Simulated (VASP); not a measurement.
# CaFe2As2 (I4/mmm) in VASP: a series of runs

The runs below take CaFe2As2 through single point, with PBEsol.

Program: VASP 6.6.1. These are calculated values, not measurements. Logs are shortened: lines on timing, memory, paths and dates and some standing lists are left out, and cuts for length are marked.

## (1) The cell of the first run

It takes space group I4/mmm (No. 139, tetragonal). Conventional cell: a = 3.873 Å, b = 3.873 Å, c = 9.866 Å, α = 90.00°, β = 90.00°, γ = 90.00°. Ca (site symmetry 4/mmm) has 10 As at 3.04 to 3.62 Å and 8 Fe at 3.14 Å and 4 Ca at 3.87 Å within 4.0 Å. Fe (site symmetry -4m2) has 4 As at 2.25 Å and 4 Fe at 2.74 Å within 3.0 Å. Within 3.0 Å of As (site symmetry 4mm) lie 4 Fe at 2.25 Å and 1 As at 2.63 Å.

## (2) Single point, PBEsol (volume scaled by 0.94, then relaxed in part)

INCAR reads:

```
PREC     = Accurate       # precision mode
ENCUT    = 520            # plane-wave cutoff, eV
EDIFF    = 1E-6           # SCF threshold, eV
ISMEAR   = 0              # smearing method
SIGMA    = 0.1            # smearing width, eV
LREAL    = False          # projectors in reciprocal space
LASPH    = True           # aspherical terms in the spheres
NELM     = 60             # most SCF steps
ALGO     = Fast           # electronic algorithm
ISIF     = 2              # what is computed and relaxed
LWAVE    = False          # write WAVECAR
LCHARG   = False          # write CHGCAR
GGA      = PS             # functional
NBANDS   = 26             # bands
```

KPOINTS reads:

```
Automatic mesh
0
Gamma
  10 10 10
```

POSCAR reads:

```
CaFe2As2
1.0
    0.0000000000      2.7386673593      4.9327522469
    2.7386673593      0.0000000000      4.9327522469
    2.7386673593      2.7386673593      0.0000000000
Ca Fe As
1 2 2
Direct
    0.5000000000      0.5000000000      0.5000000000
    0.2500000000      0.2500000000      0.2500000000
    0.7500000000      0.7500000000      0.7500000000
    0.8666872006      0.8666872006      0.1333127994
    0.1333127994      0.1333127994      0.8666872006
```

Potentials or basis: VASP PAW PBE potentials, release 64 (Ca_sv, Fe, As).

On the command line:

```
$ cat potpaw_PBE.64/Ca_sv/POTCAR potpaw_PBE.64/Fe/POTCAR potpaw_PBE.64/As/POTCAR > POTCAR
$ mpirun -np 1 vasp_std > vasp.out
```

OUTCAR:

```text
PREC = Accurate
   ENCUT = 520
   EDIFF = 1E-6
   ISMEAR = 0
   LREAL = False
   LASPH = True
   NELM = 60
   ISIF = 2
   GGA = PS

 ion  position               nearest neighbor table
   1  0.500  0.500  0.500-   5 3.04   5 3.04   5 3.04   5 3.04   4 3.04   4 3.04   4 3.04   4 3.04
                             3 3.14   3 3.14   2 3.14   3 3.14   2 3.14   2 3.14   3 3.14   2 3.14
   2  0.250  0.250  0.250-   4 2.25   4 2.25   5 2.25   5 2.25   3 2.74   3 2.74   3 2.74   3 2.74
                             1 3.14   1 3.14   1 3.14   1 3.14
   3  0.750  0.750  0.750-   4 2.25   4 2.25   5 2.25   5 2.25   2 2.74   2 2.74   2 2.74   2 2.74
                             1 3.14   1 3.14   1 3.14   1 3.14
   4  0.867  0.867  0.133-   3 2.25   3 2.25   2 2.25   2 2.25   5 2.63   1 3.04   1 3.04   1 3.04
                             1 3.04
   5  0.133  0.133  0.867-   3 2.25   3 2.25   2 2.25   2 2.25   4 2.63   1 3.04   1 3.04   1 3.04
                             1 3.04

  LATTYP: Found a body centered tetragonal cell.
 ALAT       =     3.8730605224
 C/A-ratio  =     2.5472115493

  Lattice vectors:

 A1 = (  -2.7386673593,   0.0000000000,   4.9327522469)
 A2 = (   2.7386673593,   0.0000000000,   4.9327522469)
 A3 = (   0.0000000000,   2.7386673593,  -4.9327522469)

Analysis of symmetry for initial positions (statically):
=====================================================================
 Subroutine PRICEL returns:
 Original cell was already a primitive cell.

 Routine SETGRP: Setting up the symmetry group for a
 body centered tetragonal supercell.

 Subroutine GETGRP returns: Found 16 space group operations
 (whereof 16 operations were pure point group operations)
 out of a pool of 16 trial point group operations.

The static configuration has the point symmetry D_4h.

Analysis of symmetry for dynamics (positions and initial velocities):
=====================================================================
 Subroutine PRICEL returns:
 Original cell was already a primitive cell.

 Routine SETGRP: Setting up the symmetry group for a
 body centered tetragonal supercell.

 Subroutine GETGRP returns: Found 16 space group operations
 (whereof 16 operations were pure point group operations)
 out of a pool of 16 trial point group operations.

The dynamic configuration has the point symmetry D_4h.

 Subroutine INISYM returns: Found 16 space group operations
 (whereof 16 operations are pure point group operations),
 and found     1 'primitive' translations

----------------------------------------------------------------------------------------

                                     Primitive cell

  volume of cell :      73.9942

  direct lattice vectors                    reciprocal lattice vectors
     0.000000000  2.738667359  4.932752247    -0.182570548  0.182570548  0.101363291
     2.738667359  0.000000000  4.932752247     0.182570548 -0.182570548  0.101363291
     2.738667359  2.738667359  0.000000000     0.182570548  0.182570548 -0.101363291

  length of vectors
     5.642015919  5.642015919  3.873060522     0.277377949  0.277377949  0.277377949

  position of ions in fractional coordinates (direct lattice)
     0.500000000  0.500000000  0.500000000
     0.250000000  0.250000000  0.250000000
     0.750000000  0.750000000  0.750000000
     0.866687201  0.866687201  0.133312799
     0.133312799  0.133312799  0.866687201

  ion indices of the primitive-cell ions
   primitive index   ion index
                 1           1
                 2           2
                 3           3
                 4           4
                 5           5

----------------------------------------------------------------------------------------

 KPOINTS: Automatic mesh

Automatic generation of k-mesh.
 Grid dimensions read from file:
 generate k-points for:   10   10   10

 Generating k-lattice:

  Cartesian coordinates                     Fractional coordinates (reciprocal lattice)
    -0.018257055  0.018257055  0.010136329     0.100000000  0.000000000  0.000000000
     0.018257055 -0.018257055  0.010136329     0.000000000  0.100000000  0.000000000
     0.018257055  0.018257055 -0.010136329    -0.000000000 -0.000000000  0.100000000

  Length of vectors
     0.027737795  0.027737795  0.027737795

  Shift w.r.t. Gamma in fractional coordinates (k-lattice)
     0.000000000  0.000000000  0.000000000

 Subroutine IBZKPT returns following result:
 ===========================================

 Found    102 irreducible k-points:

 Following reciprocal coordinates:
            Coordinates               Weight
  0.000000  0.000000  0.000000      1.000000
  0.100000  0.000000  0.000000      8.000000
  0.200000  0.000000  0.000000      8.000000
  0.300000  0.000000  0.000000      8.000000
  0.400000  0.000000  0.000000      8.000000
  0.500000  0.000000  0.000000      4.000000
[... 16 lines left out ...]
  0.300000  0.300000  0.000000      2.000000
  0.400000  0.300000  0.000000      8.000000
 [... further k-points ...]
   k-points           NKPTS =    102   k-points in BZ     NKDIM =    102   number of bands    NBANDS=     26
   number of dos      NEDOS =    301   number of ions     NIONS =      5
   total plane-waves  NPLWV =  52920
   dimension x,y,z NGX =    42 NGY =   42 NGZ =   30
   dimension x,y,z NGXF=    84 NGYF=   84 NGZF=   60
   ions per type =               1   2   2
   NGX,Y,Z   is equivalent  to a cutoff of  12.38, 12.38, 12.88 a.u.
   NGXF,Y,Z  is equivalent  to a cutoff of  24.75, 24.75, 25.75 a.u.
 SYSTEM =  unknown system
   PREC   = accura    normal or accurate (medium, high low for compatibility)
   ISTART =      0    job   : 0-new  1-cont  2-samecut
   ICHARG =      2    charge: 1-file 2-atom 10-const
   ISPIN  =      1    spin polarized calculation?
   LNONCOLLINEAR =      F non collinear calculations
   LSORBIT =      F    spin-orbit coupling
   LASPH  =      T    aspherical Exc in radial PAW
   ENCUT  =  520.0 eV  38.22 Ry    6.18 a.u.  10.49 10.49  7.20*2*pi/ulx,y,z
   NELM   =     60;   NELMIN=  2; NELMDL= -5     # of ELM steps
   EDIFF  = 0.1E-05   stopping-criterion for ELM
   LREAL  =      F    real-space projection
   EDIFFG = 0.1E-04   stopping-criterion for IOM
   NSW    =      0    number of steps for IOM
   IBRION =     -1    ionic relax: 0-MD 1-quasi-New 2-CG
   NFREE  =      0    steps in history (QN), initial steepest desc. (CG)
   ISIF   =      2    stress and relaxation
   ISYM   =      2    0-nonsym 1-usesym 2-fastsym
   POTIM  = 0.5000    time-step for ionic-motion
   TEBEG  =    0.0;   TEEND  =   0.0 temperature during run
   PSTRESS=    0.0 pullay stress
   NELECT =      36.0000    total number of electrons
   NUPDOWN=      -1.0000    fix difference up-down
   EMIN   =  10.00;   EMAX   =-10.00  energy-range for DOS
   EFERMI =   0.00;   METHOD = LEGACY
   ISMEAR =     0;   SIGMA  =   0.10  broadening in eV -4-tet -1-fermi 0-gaus
   EFERMI_NEDOS =   21; number of points for ismear=-14 and -15
   IALGO  =     68    algorithm
   IMIX   =      4    mixing-type and parameters
     AMIX     =   0.40;   BMIX     =  1.00
     AMIX_MAG =   1.60;   BMIX_MAG =  1.00
  volume/ion in A,a.u.               =      14.80        99.87
  Fermi-wavevector in a.u.,A,eV,Ry     =   1.287586  2.433185 22.556809  1.657879
  Thomas-Fermi vector in A             =   2.419592
   LORBIT       =      0    0 simple, 1 ext, 2 COOP (PROOUT), +10 PAW based schemes
   GGA     = PS    functional components
   LHFCALC =     F    Hartree Fock is set to
   AEXX    =    0.0000 exact exchange contribution
   IVDW    =     0    specifies the selected vdW correction
   LEPSILON=     F    determine dielectric tensor
   LRPA    =     F    only Hartree local field effects (RPA)
 non-spin polarized calculation
 RMM-DIIS sequential band-by-band and
 Gauss-broadening in eV      SIGMA  =   0.10
  energy-cutoff  :      520.00
  volume of cell :       73.99
 maximum number of plane-waves:      2013
 NGX is ok and might be reduce to    42
   NGX = 21   NGY = 21   NGZ = 15

 number of electron      36.0000002 magnetization

 Free energy of the ion-electron system (eV)
  ---------------------------------------------------
  ext. energy  EPLUGINS =         0.00000000
  ---------------------------------------------------
  free energy    TOTEN  =       -33.10702685 eV

  energy without entropy =      -33.09584883  energy(sigma->0) =      -33.10143784

 E-fermi :   6.8140     XC(G=0): -11.7608

 val. band max:        6.8119816995   @ k =  -0.2000   0.3000   0.1000
 cond. band min:       6.8217452531   @ k =   0.4000   0.0000   0.2000
 fundamental gap:      0.0097635536
 Fermi energy:         6.8140098665

 k-point     1 :       0.0000    0.0000    0.0000
  band No.  band energies     occupation
      1     -33.4481      2.00000
      2     -14.6314      2.00000
      3     -14.6314      2.00000
      4     -14.5743      2.00000
      5      -7.0741      2.00000
      6      -3.8936      2.00000
[... 18 lines left out ...]
     25      11.7507      0.00000
     26      12.2174      0.00000

 k-point     2 :       0.1000    0.0000    0.0000
  band No.  band energies     occupation
      1     -33.4474      2.00000
      2     -14.6467      2.00000
      3     -14.6298      2.00000
      4     -14.5730      2.00000
      5      -6.9834      2.00000
      6      -3.9394      2.00000
[... 18 lines left out ...]
     25      11.6491      0.00000
     26      12.3594      0.00000

 k-point     3 :       0.2000    0.0000    0.0000
  band No.  band energies     occupation
      1     -33.4455      2.00000
      2     -14.6862      2.00000
      3     -14.6255      2.00000
      4     -14.5695      2.00000
      5      -6.7281      2.00000
      6      -4.0654      2.00000
[... 572 lines left out ...]
 k-point    23 :       0.3000    0.3000    0.0000
  band No.  band energies     occupation
      1     -33.4479      2.00000
      2     -14.6312      2.00000
      3     -14.6312      2.00000
      4     -14.5893      2.00000
      5      -6.6018      2.00000
      6      -4.8755      2.00000
[... 18 lines left out ...]
     25      10.7386      0.00000
     26      12.0324      0.00000

 k-point    24 :       0.4000    0.3000    0.0000
  band No.  band energies     occupation
      1     -33.4471      2.00000
      2     -14.6463      2.00000
      3     -14.6296      2.00000
      4     -14.5896      2.00000
      5      -6.3774      2.00000
      6      -5.0860      2.00000
[... 18 lines left out ...]
     25      10.8766      0.00000
     26      11.4666      0.00000

 [... further k-points ...]
[... 5 lines left out ...]
  --------------------------------------------------------------------------------------
  -------------------------------------------------------------------------------------
  Total        3.8410895      3.8410895      3.7564973      0.0000000     -0.0000000     -0.0000000
  in kB       83.1700843     83.1700843     81.3384317      0.0000000     -0.0000000     -0.0000000
  external PRESSURE =      82.5595334 kB  Pullay stress =       0.0000000 kB

 VOLUME and BASIS-vectors are now :
 -----------------------------------------------------------------------------
  energy-cutoff  :      520.00
  volume of cell :       73.99
      direct lattice vectors                 reciprocal lattice vectors
     0.000000000  2.738667359  4.932752247    -0.182570548  0.182570548  0.101363291
     2.738667359  0.000000000  4.932752247     0.182570548 -0.182570548  0.101363291
     2.738667359  2.738667359  0.000000000     0.182570548  0.182570548 -0.101363291

 POSITION                                       TOTAL-FORCE (eV/Angst)
 -----------------------------------------------------------------------------------
      2.73867      2.73867      4.93275        -0.000000     -0.000000      0.000000
      1.36933      1.36933      2.46638         0.000000      0.000000      0.000000
      4.10800      4.10800      7.39913        -0.000000     -0.000000      0.000000
      2.73867      2.73867      8.55031         0.000000     -0.000000      0.036088
      2.73867      2.73867      1.31520         0.000000     -0.000000     -0.036088
 -----------------------------------------------------------------------------------
    total drift:                               -0.000000     -0.000000     -0.000000

  FREE ENERGIE OF THE ION-ELECTRON SYSTEM (eV)
  ---------------------------------------------------
  free  energy   TOTEN  =       -33.1070268485 eV

  energy  without entropy=      -33.0958488327  energy(sigma->0) =      -33.10143784
```

It took 5.1 min on 1 thread of Oxide Virtual Turin-like, shared host; peak memory 0.34 GiB.

What came out:

| Quantity | Value |
| --- | --- |
| Free energy | -33.1070 eV |
| Pressure | 8.3 GPa |
| Largest force | 0.036 eV/Å |
| Band gap on the k mesh | zero (band 18 reaches 7.56 eV, above the bottom of band 19 at 6.37 eV) |

Forces in eV/Å, atoms in the order of the input:
```
Ca   0.000  0.000  0.000
Fe   0.000  0.000  0.000
Fe   0.000  0.000  0.000
As   0.000  0.000  0.036
As   0.000  0.000 -0.036
```

Caveat: the PAW data sets were made with another functional, which shifts forces and pressure a little.

## (3) Single point, PBEsol (volume scaled by 0.97, then relaxed in part)

INCAR reads:

```
SYSTEM = CaFe2As2
  ALGO = Fast
  EDIFF = 1E-6
  ENCUT = 520
  GGA = PS
  ISIF = 2
  ISMEAR = 0
  LASPH = .True.
  LCHARG = .False.
  LREAL = .False.
  LWAVE = .False.
  NBANDS = 26
  NELM = 60
  PREC = Accurate
  SIGMA = 0.1
```

KPOINTS reads:

```
k-points
0
Gamma
  10 10 10
  0 0 0
```

POSCAR reads:

```
CaFe2As2
1.0
    0.0000000000      2.7603689573      5.0104648568
    2.7603655589      0.0000000000      5.0104648568
    2.7603655589      2.7603689573      0.0000000000
Ca Fe As
1 2 2
Direct
    0.5000000000      0.5000000000      0.5000000000
    0.2500000000      0.2500000000      0.2500000000
    0.7500000000      0.7500000000      0.7500000000
    0.8650121209      0.8650121209      0.1349878791
    0.1349878791      0.1349878791      0.8650121209
```

Potentials or basis: VASP PAW PBE potentials, release 64 (Ca_sv, Fe, As).

On the command line:

```
$ cat potpaw_PBE.64/Ca_sv/POTCAR potpaw_PBE.64/Fe/POTCAR potpaw_PBE.64/As/POTCAR > POTCAR
$ mpirun -np 1 vasp_std > vasp.out
```

Run time: 7.6 min. Hardware: 1 thread of Oxide Virtual Turin-like, shared host; peak memory 0.36 GiB.

Results (log left out):

* Free energy: -33.1943 eV
* Pressure: 4.0 GPa
* Largest force: 0.040 eV/Å
* Band gap on the k mesh: zero (band 18 reaches 7.23 eV, above the bottom of band 19 at 6.09 eV)

Forces on the atoms (eV/Å):
```
Ca   0.000  0.000  0.000
Fe   0.000  0.000  0.000
Fe   0.000  0.000  0.000
As   0.000  0.000  0.040
As   0.000  0.000 -0.040
```

Stress tensor (GPa, compression positive):
```
4.04 0.00 0.00
0.00 4.04 0.00
0.00 0.00 3.86
```

Levels at points of the mesh, in eV from the Fermi level:
```
           k point  band 15  band 16  band 17  band 18  band 19  band 20  band 21  band 22
(0.00, 0.00, 0.00)    -0.76    -0.26    -0.26    -0.24     0.52     0.59     2.15     2.15
(0.50, 0.00, 0.00)    -1.28    -1.28    -0.87    -0.52     0.76     1.55     1.67     2.44
(0.50, 0.50, 0.00)    -0.22    -0.10    -0.10     0.19     0.52     1.58     1.87     3.34
(0.50, 0.00, 0.50)    -1.63    -0.87    -0.72    -0.45    -0.43     0.71     0.79     0.85
```

Caveat: the PAW data sets were made with another functional, which shifts forces and pressure a little. Spin polarisation is off, so any magnetic state and its effect on volume and gap are missing.

[end of part 1 of 2]
